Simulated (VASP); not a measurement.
## How U changes MnAs

What does DFT+U do to MnAs? The start is a cell from a database of measured crystal structures.

Program: VASP 6.6.1. Level of theory: PBEsol, spin-polarised from a ferromagnetic start; plane waves and PAW (As, Mn_pv), in the first sound run; inputs show where later runs differ. Results are calculated unless marked as measured.

The database entry behind the starting cell differs from later determinations by our own check (0.1 to 0.3 % short, probably kX units), so it need not match the best structure at ambient conditions.

**1. Set-up**

It takes space group P6_3/mmc (No. 194, hexagonal). Conventional cell: a = 3.710 Å, b = 3.710 Å, c = 5.691 Å, α = 90.00°, β = 90.00°, γ = 120.00°. Nearest to As lie 6 Mn at 2.57 Å. Nearest to Mn lie 6 As at 2.57 Å and 2 Mn at 2.85 Å. Farther neighbours are not listed.

Coordinates:

```
As Mn
1.0
     3.71000    0.00000    0.00000
    -1.85500    3.21295    0.00000
     0.00000    0.00000    5.69100
As Mn
2 2
Cartesian
  1.8550 1.0710 4.2683
  0.0000 2.1420 1.4227
  0.0000 0.0000 2.8455
  0.0000 0.0000 0.0000
```

**2. Series over U, start order fm, U 0**

U penalises partly filled orbitals; repeating the run over U shows how far moments and gap depend on it.

The input, INCAR:

```
SYSTEM = MnAs
PREC = Accurate
ENCUT = 350
EDIFF = 1E-06
NELM = 150
ISMEAR = 0
SIGMA = 0.05
LREAL = .FALSE.
ALGO = Normal
GGA = PS
NBANDS = 27
ISPIN = 2
MAGMOM = 0 0 4 4
LASPH = .TRUE.
LMAXMIX = 4
LORBIT = 11
LWAVE = .FALSE.
LCHARG = .FALSE.
AMIX = 0.2
BMIX = 1E-04
AMIX_MAG = 0.8
BMIX_MAG = 1E-04
NEDOS = 1200
```

The input, POSCAR:

```
MnAs
1.0
    3.7100000000      0.0000000000      0.0000000000
   -1.8550000000      3.2129542480      0.0000000000
    0.0000000000      0.0000000000      5.6910000000
As Mn
2 2
Direct
    0.6666666667      0.3333333333      0.7500000000
    0.3333333333      0.6666666667      0.2500000000
    0.0000000000      0.0000000000      0.5000000000
    0.0000000000      0.0000000000      0.0000000000
```

The input, KPOINTS:

```
Automatic mesh
0
Gamma
5 5 3
0 0 0
```

The projector-augmented-wave data sets are As and Mn_pv (PBE family, release 64).

Command:

```console
> mpirun -np 1 vasp_std
```

The program printed:

```text
[banner, memory and clock lines left out]
running    1 mpi-ranks, on    1 nodes
 distrk:  each k-point on    1 cores,    1 groups
 distr:  one band on    1 cores,    1 groups

 POSCAR found type information on POSCAR AsMn
 POSCAR found :  2 types and       4 ions
|                                                                             |
|               ----> ADVICE to this user running VASP <----                  |
|                                                                             |
|     You enforced a specific xc type in the INCAR file but a different       |
|     [... a line on the potential file left out ...]
|     I HOPE YOU KNOW WHAT YOU ARE DOING!                                     |
|                                                                             |

 LDA part: xc-table for (Slater+PW92), standard interpolation
 POSCAR, INCAR and KPOINTS ok, starting setup
 FFT: planning ... GRIDC
 FFT: planning ... GRID_SOFT
 FFT: planning ... GRID
 WAVECAR not read
 entering main loop
       N       E                     dE             d eps       ncg     rms          rms(c)
DAV:   1     0.272414452638E+03    0.27241E+03   -0.16378E+04  1216   0.110E+03
DAV:   2    -0.167998602192E+02   -0.28921E+03   -0.27679E+03  1095   0.340E+02
DAV:   3    -0.329073678344E+02   -0.16108E+02   -0.15691E+02  1224   0.877E+01
DAV:   4    -0.332088902268E+02   -0.30152E+00   -0.30083E+00  1242   0.116E+01
DAV:   5    -0.332124725901E+02   -0.35824E-02   -0.35821E-02  1187   0.146E+00    0.184E+01
DAV:   6    -0.303248775137E+02    0.28876E+01   -0.11567E+01  1181   0.344E+01    0.877E+00
DAV:   7    -0.302935332854E+02    0.31344E-01   -0.77357E-01  1131   0.841E+00    0.583E+00
DAV:   8    -0.302527564197E+02    0.40777E-01   -0.59585E-02  1179   0.153E+00    0.394E+00
DAV:   9    -0.302305416739E+02    0.22215E-01   -0.54524E-02  1157   0.132E+00    0.913E-01
DAV:  10    -0.302306691408E+02   -0.12747E-03   -0.54164E-03  1145   0.603E-01    0.311E-01
DAV:  11    -0.302295121385E+02    0.11570E-02   -0.26856E-03  1189   0.342E-01    0.114E-01
DAV:  12    -0.302295669250E+02   -0.54787E-04   -0.35107E-04  1183   0.143E-01    0.549E-02
DAV:  13    -0.302295635460E+02    0.33790E-05   -0.46533E-05  1151   0.467E-02    0.304E-02
DAV:  14    -0.302295608621E+02    0.26839E-05   -0.60836E-06  1164   0.167E-02    0.138E-02
DAV:  15    -0.302295613922E+02   -0.53008E-06   -0.13777E-06   627   0.912E-03
   1 F= -.30229561E+02 E0= -.30227552E+02  d E =-.401899E-02  mag=     6.3889
```

Run time: 13 s. Hardware: 1 MPI rank of Intel Xeon 6975P-C (Granite Rapids), shared host; peak memory 0.17 GiB.

Lines that name or quote the potential files are left out of all logs, and their timing lines are given in words.

OUTCAR, selected parts (step 2):

```text
ion  position               nearest neighbor table
   1  0.667  0.333  0.750-   3 2.57   4 2.57   3 2.57   4 2.57   3 2.57   4 2.57
   2  0.333  0.667  0.250-   3 2.57   4 2.57   3 2.57   4 2.57   3 2.57   4 2.57
   3  0.000  0.000  0.500-   1 2.57   2 2.57   2 2.57   1 2.57   1 2.57   2 2.57   4 2.85   4 2.85

  LATTYP: Found a hexagonal cell.
 ALAT       =     3.7100000000
 C/A-ratio  =     1.5339622642

 Subroutine GETGRP returns: Found 24 space group operations
 (whereof 12 operations were pure point group operations)

The static configuration has the point symmetry D_3d.
 The point group associated with its full space group is D_6h.

 Found     10 irreducible k-points:

   k-points           NKPTS =     10   k-points in BZ     NKDIM =     10   number of bands    NBANDS=     27

   dimension x,y,z NGX =    24 NGY =   24 NGZ =   36
   dimension x,y,z NGXF=    48 NGYF=   48 NGZF=   72

   ENCUT  =  350.0 eV  25.72 Ry    5.07 a.u.   5.66  5.66  8.68*2*pi/ulx,y,z

   NELECT =      36.0000    total number of electrons

 k-points in reciprocal lattice and weights: Automatic mesh
   0.00000000  0.00000000  0.00000000       0.013
   0.20000000  0.00000000  0.00000000       0.080
   0.40000000  0.00000000  0.00000000       0.080
   0.20000000  0.20000000  0.00000000       0.080
   0.40000000  0.20000000  0.00000000       0.080
   0.00000000  0.00000000  0.33333333       0.027
   0.20000000  0.00000000  0.33333333       0.160
   0.40000000  0.00000000  0.33333333       0.160
   0.20000000  0.20000000  0.33333333       0.160
   0.40000000  0.20000000  0.33333333       0.160

 average (electrostatic) potential at core
       1 -47.8660       2 -47.8660       3 -68.0384       4 -68.0384

 E-fermi :   6.6070

 spin component 1
 k-point     1 :       0.0000    0.0000    0.0000
  band No.  band energies     occupation
    ...
     15       3.9438      1.00000
     16       3.9438      1.00000
     17       4.8139      1.00000
     18       4.8139      1.00000
     19       6.1891      1.00000
     20       7.2297      0.00000
     21       7.2297      0.00000
     22       8.1628      0.00000
     23       9.5148      0.00000
     24       9.5148      0.00000
    ...

 k-point     2 :       0.2000    0.0000    0.0000
  band No.  band energies     occupation
    ...
     17       4.6731      1.00000
     18       4.7985      1.00000
     19       5.4317      1.00000
     20       6.0767      1.00000
     21       6.4627      0.99998
     22       7.6080      0.00000
     23       8.5827      0.00000
     24       9.5319      0.00000
     25      11.6418      0.00000
     26      13.2326      0.00000
    ...

 k-point     3 :       0.4000    0.0000    0.0000
  band No.  band energies     occupation
    ...
     18       4.6654      1.00000
     19       4.7749      1.00000
     20       5.0655      1.00000
     21       5.4091      1.00000
     22       6.2300      1.00000
     23       7.9315      0.00000
     24       9.7673      0.00000
     25      11.2724      0.00000
     26      11.8260      0.00000
     27      12.4111      0.00000

 k-point     4 :       0.2000    0.2000    0.0000
  band No.  band energies     occupation
    ...
     17       4.5897      1.00000
     18       4.6283      1.00000
     19       4.7496      1.00000
     20       5.2342      1.00000
     21       5.8262      1.00000
     22       7.6262      0.00000
     23       7.8192      0.00000
     24       8.2233      0.00000
     25      10.9553      0.00000
     26      13.5377      0.00000
    ...

 k-point     5 :       0.4000    0.2000    0.0000
  band No.  band energies     occupation
    ...
     17       4.5639      1.00000
     18       4.5910      1.00000
     19       4.6966      1.00000
     20       5.0159      1.00000
     21       5.2461      1.00000
     22       6.6590      0.07064
     23       7.2049      0.00000
     24       7.6959      0.00000
     25      10.0179      0.00000
     26      13.2797      0.00000
    ...

 k-point     6 :       0.0000    0.0000    0.3333
  band No.  band energies     occupation
    ...
     16       3.9189      1.00000
     17       4.3822      1.00000
     18       4.3822      1.00000
     19       5.7158      1.00000
     20       6.2789      1.00000
     21       8.0830      0.00000
     22       8.0830      0.00000
     23       9.1618      0.00000
     24       9.1618      0.00000
     25      11.2727      0.00000
    ...

  Total       -2.9509894     -2.9509894     -4.5823109      0.0000000     -0.0000000      0.0000000
  in kB      -69.6965367    -69.6965367   -108.2251262      0.0000000     -0.0000000      0.0000000
  external PRESSURE =     -82.5393999 kB  Pullay stress =       0.0000000 kB

  energy-cutoff  :      350.00
  volume of cell :       67.84
      direct lattice vectors                 reciprocal lattice vectors
     3.710000000  0.000000000  0.000000000     0.269541779  0.155620019  0.000000000
    -1.855000000  3.212954248  0.000000000     0.000000000  0.311240037  0.000000000
     0.000000000  0.000000000  5.691000000     0.000000000  0.000000000  0.175716043

 POSITION                                       TOTAL-FORCE (eV/Angst)
 -----------------------------------------------------------------------------------
      1.85500      1.07098      4.26825         0.000000     -0.000000      0.000000
     -0.00000      2.14197      1.42275        -0.000000      0.000000      0.000000
      0.00000      0.00000      2.84550        -0.000000      0.000000      0.000000
      0.00000      0.00000      0.00000         0.000000      0.000000      0.000000
 -----------------------------------------------------------------------------------
    total drift:                               -0.000000      0.000000     -0.000000

  FREE ENERGIE OF THE ION-ELECTRON SYSTEM (eV)
  ---------------------------------------------------
  free  energy   TOTEN  =       -30.2295613922 eV

  energy  without entropy=      -30.2255424005  energy(sigma->0) =      -30.22755190

 total charge
# of ion       s       p       d       tot
------------------------------------------
    1        1.227   1.504   0.049   2.781
    2        1.227   1.504   0.049   2.781
    3        0.283   6.245   5.047  11.575
    4        0.283   6.245   5.047  11.575
--------------------------------------------------
tot          3.020  15.497  10.193  28.711

 magnetization (x)
# of ion       s       p       d       tot
------------------------------------------
    1        0.009  -0.124   0.009  -0.106
    2        0.009  -0.124   0.009  -0.106
    3        0.035   0.028   3.148   3.210
    4        0.035   0.028   3.148   3.210
--------------------------------------------------
tot          0.087  -0.194   6.315   6.208

[... 6 further parts left out ...]
```

The magnetic state follows from one typed start and may not be the lowest. The k-mesh is coarse for a metal. The PAW data sets were made with PBE, which is usual practice but a small mismatch for other functionals.

Numbers from this step:

| Quantity | Value |
| --- | --- |
| electronic cycles | 15 |
| electrons | 36 |
| free energy (TOTEN) | -30.23 eV |
| energy at zero smearing | -30.23 eV |
| Fermi energy | 6.607 eV |
| moment of the cell, from the last line of the log | 6.389 μB |
| labelled metallic, from the levels on this mesh | yes |

Spin moment in the PAW sphere by atom:

```
atom  spin moment in the PAW sphere (μB)
 As1                               -0.11
 As2                               -0.11
 Mn3                                3.21
 Mn4                                3.21
```

Energy at zero smearing: -30.22755 eV.

**3. Series over U, start order AFM, U 0**

This step: PBEsol, spin-polarised from an antiferromagnetic start; plane waves and PAW (As, Mn_pv) (VASP 6.6.1).

INCAR, as its differences from that of step 2:

```diff
@@ -12,3 +12,3 @@
 ISPIN = 2
-MAGMOM = 0 0 4 4
+MAGMOM = 0 0 4 -4
 LASPH = .TRUE.
```

POSCAR is that of step 2.

KPOINTS is that of step 2.

Command:

```console
> mpirun -np 1 vasp_std
```

The program printed:

```text
[banner, memory and clock lines left out]
running    1 mpi-ranks, on    1 nodes
 distrk:  each k-point on    1 cores,    1 groups
 distr:  one band on    1 cores,    1 groups

 POSCAR found type information on POSCAR AsMn
 POSCAR found :  2 types and       4 ions
 [... a notice as in an earlier step ...]

 LDA part: xc-table for (Slater+PW92), standard interpolation
 POSCAR, INCAR and KPOINTS ok, starting setup
 FFT: planning ... GRIDC
 FFT: planning ... GRID_SOFT
 FFT: planning ... GRID
 WAVECAR not read
 entering main loop
       N       E                     dE             d eps       ncg     rms          rms(c)
DAV:   1     0.272536109107E+03    0.27254E+03   -0.16276E+04  1216   0.108E+03
DAV:   2    -0.166794384703E+02   -0.28922E+03   -0.27784E+03  1095   0.340E+02
DAV:   3    -0.329055953914E+02   -0.16226E+02   -0.15871E+02  1220   0.888E+01
DAV:   4    -0.332101148217E+02   -0.30452E+00   -0.30195E+00  1217   0.118E+01
DAV:   5    -0.332139150522E+02   -0.38002E-02   -0.38000E-02  1189   0.151E+00    0.188E+01
DAV:   6    -0.302865563366E+02    0.29274E+01   -0.12773E+01  1184   0.364E+01    0.876E+00
DAV:   7    -0.302021465868E+02    0.84410E-01   -0.11391E+00  1157   0.104E+01    0.541E+00
DAV:   8    -0.301720782307E+02    0.30068E-01   -0.79695E-02  1221   0.163E+00    0.344E+00
DAV:   9    -0.301522178445E+02    0.19860E-01   -0.48235E-02  1158   0.113E+00    0.747E-01
DAV:  10    -0.301539968043E+02   -0.17790E-02   -0.58621E-03  1197   0.593E-01    0.325E-01
DAV:  11    -0.301529582123E+02    0.10386E-02   -0.27875E-03  1172   0.335E-01    0.150E-01
DAV:  12    -0.301531323847E+02   -0.17417E-03   -0.63080E-04  1149   0.233E-01    0.798E-02
DAV:  13    -0.301531352901E+02   -0.29054E-05   -0.16069E-04  1324   0.623E-02    0.280E-02
DAV:  14    -0.301531332667E+02    0.20234E-05   -0.23008E-05  1180   0.468E-02    0.161E-02
DAV:  15    -0.301531329911E+02    0.27564E-06   -0.46193E-06   949   0.226E-02
   1 F= -.30153133E+02 E0= -.30150541E+02  d E =-.518389E-02  mag=    -0.0000
```

Wall time 13 s (1 MPI rank); peak memory 0.17 GiB.

OUTCAR, selected parts (step 3):

```text
 Found     10 irreducible k-points:

   NELECT =      36.0000    total number of electrons

 E-fermi :   6.5903

 spin component 1
 k-point     1 :       0.0000    0.0000    0.0000
  band No.  band energies     occupation
    ...
     12       3.8823      1.00000
     13       4.1468      1.00000
     14       4.1468      1.00000
     15       5.6548      1.00000
     16       5.6548      1.00000
     17       7.1618      0.00000
     18       7.1618      0.00000
     19       7.2227      0.00000
     20       7.2227      0.00000
     21       8.0216      0.00000
    ...

 k-point     2 :       0.2000    0.0000    0.0000
  band No.  band energies     occupation
    ...
     14       4.0193      1.00000
     15       4.5971      1.00000
     16       5.5635      1.00000
     17       5.6051      1.00000
     18       6.4283      1.00000
     19       7.1752      0.00000
     20       7.6519      0.00000
     21       8.0425      0.00000
     22       8.1950      0.00000
     23       9.2661      0.00000
    ...

 k-point     3 :       0.4000    0.0000    0.0000
  band No.  band energies     occupation
    ...
     15       4.2286      1.00000
     16       4.9640      1.00000
     17       5.0018      1.00000
     18       6.1470      1.00000
     19       6.2002      1.00000
     20       7.5998      0.00000
     21       7.6019      0.00000
     22       7.8122      0.00000
     23       9.1452      0.00000
     24      10.4809      0.00000
    ...

 k-point     4 :       0.2000    0.2000    0.0000
  band No.  band energies     occupation
    ...
     14       3.8745      1.00000
     15       4.2673      1.00000
     16       4.7877      1.00000
     17       5.6228      1.00000
     18       5.9202      1.00000
     19       6.9246      0.00000
     20       7.3542      0.00000
     21       7.8827      0.00000
     22       8.6049      0.00000
     23       8.6125      0.00000
    ...

  Total       -4.8517310     -4.8517310     -4.4492091     -0.0000000      0.0000000      0.0000000
  in kB     -114.5882951   -114.5882951   -105.0815250     -0.0000000      0.0000000      0.0000000
  external PRESSURE =    -111.4193718 kB  Pullay stress =       0.0000000 kB

 POSITION                                       TOTAL-FORCE (eV/Angst)
 -----------------------------------------------------------------------------------
      1.85500      1.07098      4.26825         0.000000     -0.000000      0.000000
     -0.00000      2.14197      1.42275        -0.000000      0.000000      0.000000
      0.00000      0.00000      2.84550         0.000000     -0.000000      0.000000
      0.00000      0.00000      0.00000         0.000000     -0.000000      0.000000
 -----------------------------------------------------------------------------------
    total drift:                               -0.000000      0.000000     -0.000000

  FREE ENERGIE OF THE ION-ELECTRON SYSTEM (eV)
  ---------------------------------------------------
  free  energy   TOTEN  =       -30.1531329911 eV

  energy  without entropy=      -30.1479491050  energy(sigma->0) =      -30.15054105

 total charge
# of ion       s       p       d       tot
------------------------------------------
    1        1.220   1.495   0.054   2.769
    2        1.220   1.495   0.054   2.769
    3        0.280   6.238   5.067  11.586
    4        0.280   6.238   5.067  11.586
--------------------------------------------------
tot          3.001  15.466  10.241  28.709

 magnetization (x)
# of ion       s       p       d       tot
------------------------------------------
    1        0.000   0.000  -0.000  -0.000
    2        0.000   0.000  -0.000  -0.000
    3        0.034   0.032   2.939   3.005
    4       -0.034  -0.032  -2.939  -3.005
--------------------------------------------------
tot          0.000   0.000   0.000   0.000

[... 9 parts as in an earlier step ...]

[... 4 further parts left out ...]
```

Numbers from this step:

```
free energy (TOTEN)     : -30.15 eV
energy at zero smearing : -30.15 eV
Fermi energy            : 6.590 eV
```

Spin moment in the PAW sphere by atom:

```
atom  spin moment in the PAW sphere (μB)
 As1                                0.00
 As2                                0.00
 Mn3                                3.00
 Mn4                               -3.00
```

Energy at zero smearing: -30.15054 eV.

The run ends at a pressure of -11.14 GPa.

(Part 1 of 3 ends here.)

[Lines on the potential files, build, host, timing and source positions are cut from VASP's logs without a mark.]

[Logs are printed without paths, hosts, clocks, repeated set-up lines and the standing remarks that a program may print on its own settings, such as how far it seeks lower states.]

[Hosts, paths, dates, database ids (printed as entryN), source tags and the programs' standing remarks are cut or masked in the printed files.]

[In band tables of VASP the shares of atoms and orbitals are scaled to a sum of 1 inside the atoms' spheres.]

[Runs that stopped without an error message from VASP are left out.]
